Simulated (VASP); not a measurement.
# BaHI (P4/nmm) in VASP: single point with PBE

Aim: the single point of BaHI with PBE.

Program: VASP 6.6.1. These are calculated values, not measurements. Logs are shortened: lines on timing, memory, paths and dates and some standing lists are left out, and cuts for length are marked.

**1. The structure**

Symmetry: P4/nmm, No. 129, tetragonal system. The conventional cell has a = 4.776 Å, b = 4.776 Å, c = 7.800 Å, α = 90.00°, β = 90.00°, γ = 90.00°. Around Ba (site symmetry 4mm) lie 4 H at 2.74 Å. H (site symmetry -4m2) has 4 Ba at 2.74 Å as nearest neighbours. Around I (site symmetry 4mm) lie 4 H at 3.57 Å and 6 Ba at 3.62 to 4.01 Å.

The cell comes from a database or a generator and needn't be the stable form of this composition.

**2. Single point, PBE**

INCAR reads:

```
SYSTEM = BaHI
PREC = Accurate
ENCUT = 520
EDIFF = 1E-6
ISMEAR = 0
SIGMA = 0.1
LREAL = .False.
LASPH = .True.
NELM = 100
ALGO = Normal
ISIF = 2
LWAVE = .False.
LCHARG = .False.
GGA = PE
NBANDS = 27
```

KPOINTS reads:

```
Automatic mesh
0
Gamma
  4 4 2
  0 0 0
```

POSCAR reads:

```
BaHI
1.0
    4.7758090000      0.0000000000      0.0000000000
    0.0000000000      4.7758090000      0.0000000000
    0.0000000000      0.0000000000      7.8002270000
Ba H I
2 2 2
Direct
    0.5000000000      0.0000000000      0.8268960000
    0.0000000000      0.5000000000      0.1731040000
    0.5000000000      0.5000000000      0.0000000000
    0.0000000000      0.0000000000      0.0000000000
    0.0000000000      0.5000000000      0.6595660000
    0.5000000000      0.0000000000      0.3404340000
```

Potentials or basis: VASP PAW PBE potentials, release 64 (Ba_sv, H, I).

Run with:

```sh
cat potpaw_PBE.64/Ba_sv/POTCAR potpaw_PBE.64/H/POTCAR potpaw_PBE.64/I/POTCAR > POTCAR
mpirun -np 1 vasp_std > vasp.out
```

OUTCAR:

```text
SYSTEM = BaHI
   PREC = Accurate
   ENCUT = 520
   EDIFF = 1E-6
   ISMEAR = 0
   LREAL = .False.
   LASPH = .True.
   NELM = 100
   ISIF = 2
   GGA = PE

 ion  position               nearest neighbor table
   1  0.500  0.000  0.827-   3 2.74   4 2.74   3 2.74   4 2.74   5 3.62   5 3.62   5 3.62   5 3.62
                             6 3.79   6 4.01   2 4.32   2 4.32   2 4.32   2 4.32
   2  0.000  0.500  0.173-   3 2.74   4 2.74   4 2.74   3 2.74   6 3.62   6 3.62   6 3.62   6 3.62
                             5 3.79   5 4.01   1 4.32   1 4.32   1 4.32   1 4.32
   3  0.500  0.500  0.000-   1 2.74   2 2.74   1 2.74   2 2.74
   4  0.000  0.000  0.000-   1 2.74   2 2.74   2 2.74   1 2.74
   5  0.000  0.500  0.660-   1 3.62   1 3.62   1 3.62   1 3.62   2 3.79   2 4.01
   6  0.500  0.000  0.340-   2 3.62   2 3.62   2 3.62   2 3.62   1 3.79   1 4.01

  LATTYP: Found a simple tetragonal cell.
 ALAT       =     4.7758090000
 C/A-ratio  =     1.6332786759

  Lattice vectors:

 A1 = (   4.7758090000,   0.0000000000,   0.0000000000)
 A2 = (   0.0000000000,   4.7758090000,   0.0000000000)
 A3 = (   0.0000000000,   0.0000000000,   7.8002270000)

Analysis of symmetry for initial positions (statically):
=====================================================================
 Subroutine PRICEL returns:
 Original cell was already a primitive cell.

 Routine SETGRP: Setting up the symmetry group for a
 simple tetragonal supercell.

 Subroutine GETGRP returns: Found 16 space group operations
 (whereof  8 operations were pure point group operations)
 out of a pool of 16 trial point group operations.

The static configuration has the point symmetry D_2d.
 The point group associated with its full space group is D_4h.

Analysis of symmetry for dynamics (positions and initial velocities):
=====================================================================
 Subroutine PRICEL returns:
 Original cell was already a primitive cell.

 Routine SETGRP: Setting up the symmetry group for a
 simple tetragonal supercell.

 Subroutine GETGRP returns: Found 16 space group operations
 (whereof  8 operations were pure point group operations)
 out of a pool of 16 trial point group operations.

The dynamic configuration has the point symmetry D_2d.
 The point group associated with its full space group is D_4h.

 Subroutine INISYM returns: Found 16 space group operations
 (whereof  8 operations are pure point group operations),
 and found     1 'primitive' translations

----------------------------------------------------------------------------------------

                                     Primitive cell

  volume of cell :     177.9103

  direct lattice vectors                    reciprocal lattice vectors
     4.775809000  0.000000000  0.000000000     0.209388608  0.000000000  0.000000000
     0.000000000  4.775809000  0.000000000     0.000000000  0.209388608  0.000000000
     0.000000000  0.000000000  7.800227000     0.000000000  0.000000000  0.128201397

  length of vectors
     4.775809000  4.775809000  7.800227000     0.209388608  0.209388608  0.128201397

  position of ions in fractional coordinates (direct lattice)
     0.500000000  0.000000000  0.826896000
     0.000000000  0.500000000  0.173104000
     0.500000000  0.500000000  0.000000000
     0.000000000  0.000000000  0.000000000
     0.000000000  0.500000000  0.659566000
     0.500000000  0.000000000  0.340434000

  ion indices of the primitive-cell ions
   primitive index   ion index
                 1           1
                 2           2
                 3           3
                 4           4
                 5           5
                 6           6

----------------------------------------------------------------------------------------

 KPOINTS: Automatic mesh

Automatic generation of k-mesh.
 Grid dimensions read from file:
 generate k-points for:    4    4    2

 Generating k-lattice:

  Cartesian coordinates                     Fractional coordinates (reciprocal lattice)
     0.052347152  0.000000000  0.000000000     0.250000000  0.000000000  0.000000000
     0.000000000  0.052347152  0.000000000     0.000000000  0.250000000  0.000000000
     0.000000000  0.000000000  0.064100699     0.000000000  0.000000000  0.500000000

  Length of vectors
     0.052347152  0.052347152  0.064100699

  Shift w.r.t. Gamma in fractional coordinates (k-lattice)
     0.000000000  0.000000000  0.000000000

 Subroutine IBZKPT returns following result:
 ===========================================

 Found     12 irreducible k-points:

 Following reciprocal coordinates:
            Coordinates               Weight
  0.000000  0.000000  0.000000      1.000000
  0.250000  0.000000  0.000000      4.000000
  0.500000  0.000000  0.000000      2.000000
  0.250000  0.250000  0.000000      4.000000
  0.500000  0.250000  0.000000      4.000000
  0.500000  0.500000  0.000000      1.000000
  0.000000  0.000000  0.500000      1.000000
  0.250000  0.000000  0.500000      4.000000
  0.500000  0.000000  0.500000      2.000000
  0.250000  0.250000  0.500000      4.000000
  0.500000  0.250000  0.500000      4.000000
  0.500000  0.500000  0.500000      1.000000
   k-points           NKPTS =     12   k-points in BZ     NKDIM =     12   number of bands    NBANDS=     27
   number of dos      NEDOS =    301   number of ions     NIONS =      6
   total plane-waves  NPLWV =  77760
   dimension x,y,z NGX =    36 NGY =   36 NGZ =   60
   dimension x,y,z NGXF=    72 NGYF=   72 NGZF=  120
   ions per type =               2   2   2
   NGX,Y,Z   is equivalent  to a cutoff of  12.53, 12.53, 12.79 a.u.
   NGXF,Y,Z  is equivalent  to a cutoff of  25.06, 25.06, 25.58 a.u.
 SYSTEM =  BaHI
   PREC   = accura    normal or accurate (medium, high low for compatibility)
   ISTART =      0    job   : 0-new  1-cont  2-samecut
   ICHARG =      2    charge: 1-file 2-atom 10-const
   ISPIN  =      1    spin polarized calculation?
   LNONCOLLINEAR =      F non collinear calculations
   LSORBIT =      F    spin-orbit coupling
   LASPH  =      T    aspherical Exc in radial PAW
   ENCUT  =  520.0 eV  38.22 Ry    6.18 a.u.   8.88  8.88 14.50*2*pi/ulx,y,z
   NELM   =    100;   NELMIN=  2; NELMDL= -5     # of ELM steps
   EDIFF  = 0.1E-05   stopping-criterion for ELM
   LREAL  =      F    real-space projection
   EDIFFG = 0.1E-04   stopping-criterion for IOM
   NSW    =      0    number of steps for IOM
   IBRION =     -1    ionic relax: 0-MD 1-quasi-New 2-CG
   NFREE  =      0    steps in history (QN), initial steepest desc. (CG)
   ISIF   =      2    stress and relaxation
   ISYM   =      2    0-nonsym 1-usesym 2-fastsym
   POTIM  = 0.5000    time-step for ionic-motion
   TEBEG  =    0.0;   TEEND  =   0.0 temperature during run
   PSTRESS=    0.0 pullay stress
   NELECT =      36.0000    total number of electrons
   NUPDOWN=      -1.0000    fix difference up-down
   EMIN   =  10.00;   EMAX   =-10.00  energy-range for DOS
   EFERMI =   0.00;   METHOD = LEGACY
   ISMEAR =     0;   SIGMA  =   0.10  broadening in eV -4-tet -1-fermi 0-gaus
   EFERMI_NEDOS =   21; number of points for ismear=-14 and -15
   IALGO  =     38    algorithm
   IMIX   =      4    mixing-type and parameters
     AMIX     =   0.40;   BMIX     =  1.00
     AMIX_MAG =   1.60;   BMIX_MAG =  1.00
  volume/ion in A,a.u.               =      29.65       200.10
  Fermi-wavevector in a.u.,A,eV,Ry     =   0.961115  1.816244 12.568269  0.923742
  Thomas-Fermi vector in A             =   2.090458
   LORBIT       =      0    0 simple, 1 ext, 2 COOP (PROOUT), +10 PAW based schemes
   GGA     = PE    functional components
   LHFCALC =     F    Hartree Fock is set to
   AEXX    =    0.0000 exact exchange contribution
   IVDW    =     0    specifies the selected vdW correction
   LEPSILON=     F    determine dielectric tensor
   LRPA    =     F    only Hartree local field effects (RPA)
 non-spin polarized calculation
 Gauss-broadening in eV      SIGMA  =   0.10
  energy-cutoff  :      520.00
  volume of cell :      177.91
 maximum number of plane-waves:      4830
 NGX is ok and might be reduce to    36
   NGX = 17   NGY = 17   NGZ = 29

 number of electron      35.9999997 magnetization

 Free energy of the ion-electron system (eV)
  ---------------------------------------------------
  ext. energy  EPLUGINS =         0.00000000
  ---------------------------------------------------
  free energy    TOTEN  =       -20.90606561 eV

  energy without entropy =      -20.90606561  energy(sigma->0) =      -20.90606561

 E-fermi :   2.4473     XC(G=0):  -8.3926

 val. band max:        1.9434776208   @ k =   0.0000   0.0000   0.5000
 cond. band min:       4.7488069520   @ k =   0.0000   0.0000   0.5000
 fundamental gap:      2.8053293313
 Fermi energy:         2.4472582244

 k-point     1 :       0.0000    0.0000    0.0000
  band No.  band energies     occupation
      1     -24.7736      2.00000
      2     -24.7301      2.00000
      3     -10.3934      2.00000
      4     -10.0476      2.00000
      5      -9.9660      2.00000
      6      -9.9660      2.00000
[... 19 lines left out ...]
     26       7.2635      0.00000
     27       7.3283      0.00000

 k-point     2 :       0.2500    0.0000    0.0000
  band No.  band energies     occupation
      1     -24.7637      2.00000
      2     -24.7329      2.00000
      3     -10.3461      2.00000
      4     -10.3347      2.00000
      5     -10.1540      2.00000
      6      -9.9316      2.00000
[... 19 lines left out ...]
     26       7.1988      0.00000
     27       7.6941      0.00000

 k-point     3 :       0.5000    0.0000    0.0000
  band No.  band energies     occupation
      1     -24.7447      2.00000
      2     -24.7447      2.00000
      3     -10.4797      2.00000
      4     -10.4797      2.00000
      5     -10.0133      2.00000
      6     -10.0133      2.00000
[... 234 lines left out ...]
      1     -24.7413      2.00000
      2     -24.7413      2.00000
      3     -10.4271      2.00000
      4     -10.4271      2.00000
      5      -9.9886      2.00000
      6      -9.9886      2.00000
[... 19 lines left out ...]
     26       7.8035      0.00000
     27       8.0660      0.00000

 k-point    12 :       0.5000    0.5000    0.5000
  band No.  band energies     occupation
      1     -24.7380      2.00000
      2     -24.7380      2.00000
      3     -10.1884      2.00000
      4     -10.1884      2.00000
      5     -10.1103      2.00000
      6     -10.1103      2.00000
[... 19 lines left out ...]
     26       8.0594      0.00000
     27       8.2202      0.00000

------------------------ aborting loop because EDIFF is reached ----------------------------------------

  FORCE on cell =-STRESS in cart. coord.  units (eV):
  Direction    XX          YY          ZZ          XY          YZ          ZX
  --------------------------------------------------------------------------------------
  -------------------------------------------------------------------------------------
  Total       -0.0594466     -0.0594466      0.4434881      0.0000000      0.0000000     -0.0000000
  in kB       -0.5353482     -0.5353482      3.9938469      0.0000000      0.0000000     -0.0000000
  external PRESSURE =       0.9743835 kB  Pullay stress =       0.0000000 kB

 VOLUME and BASIS-vectors are now :
 -----------------------------------------------------------------------------
  energy-cutoff  :      520.00
  volume of cell :      177.91
      direct lattice vectors                 reciprocal lattice vectors
     4.775809000  0.000000000  0.000000000     0.209388608  0.000000000  0.000000000
     0.000000000  4.775809000  0.000000000     0.000000000  0.209388608  0.000000000
     0.000000000  0.000000000  7.800227000     0.000000000  0.000000000  0.128201397

 POSITION                                       TOTAL-FORCE (eV/Angst)
 -----------------------------------------------------------------------------------
      2.38790      0.00000      6.44998        -0.000000      0.000000      0.030317
      0.00000      2.38790      1.35025         0.000000      0.000000     -0.030317
      2.38790      2.38790      0.00000        -0.000000      0.000000      0.000000
      0.00000      0.00000      0.00000         0.000000      0.000000      0.000000
      0.00000      2.38790      5.14476         0.000000      0.000000      0.003958
      2.38790      0.00000      2.65546         0.000000      0.000000     -0.003958
 -----------------------------------------------------------------------------------
    total drift:                                0.000000     -0.000000      0.000000

  FREE ENERGIE OF THE ION-ELECTRON SYSTEM (eV)
  ---------------------------------------------------
  free  energy   TOTEN  =       -20.9060656119 eV

  energy  without entropy=      -20.9060656119  energy(sigma->0) =      -20.90606561
```

Run time: 65 s. Hardware: 1 thread of Intel Xeon Platinum 8175M at 2.50GHz (Skylake/Cascade Lake), shared host; peak memory 0.29 GiB.

What came out:

* Free energy: -20.9061 eV
* Pressure: 0.1 GPa
* Largest force: 0.030 eV/Å
* Band gap on the k mesh: 2.81 eV, direct

Forces in eV/Å, atoms in the order of the input:
```
Ba   0.000  0.000  0.030
Ba   0.000  0.000 -0.030
H    0.000  0.000  0.000
H    0.000  0.000  0.000
I    0.000  0.000  0.004
I    0.000  0.000 -0.004
```

Levels at points of the mesh, in eV from the valence-band top:
```
           k point  band 16  band 17  band 18  band 19  band 20  band 21
(0.00, 0.00, 0.00)    -1.02    -1.02    -0.93     3.19     3.50     3.90
(0.50, 0.00, 0.00)    -1.62    -0.42    -0.42     3.71     3.71     3.76
(0.50, 0.50, 0.00)    -1.47    -1.01    -1.01     3.33     3.33     5.71
(0.00, 0.00, 0.50)    -0.96    -0.96     0.00     2.81     3.85     3.97
(0.50, 0.00, 0.50)    -1.49    -0.75    -0.75     4.12     4.12     4.35
(0.50, 0.50, 0.50)    -1.46    -0.92    -0.92     4.60     4.60     5.83
```

Caveat: spin-orbit coupling is left out, which moves the levels of the heavy elements. A k mesh can miss the band edges.
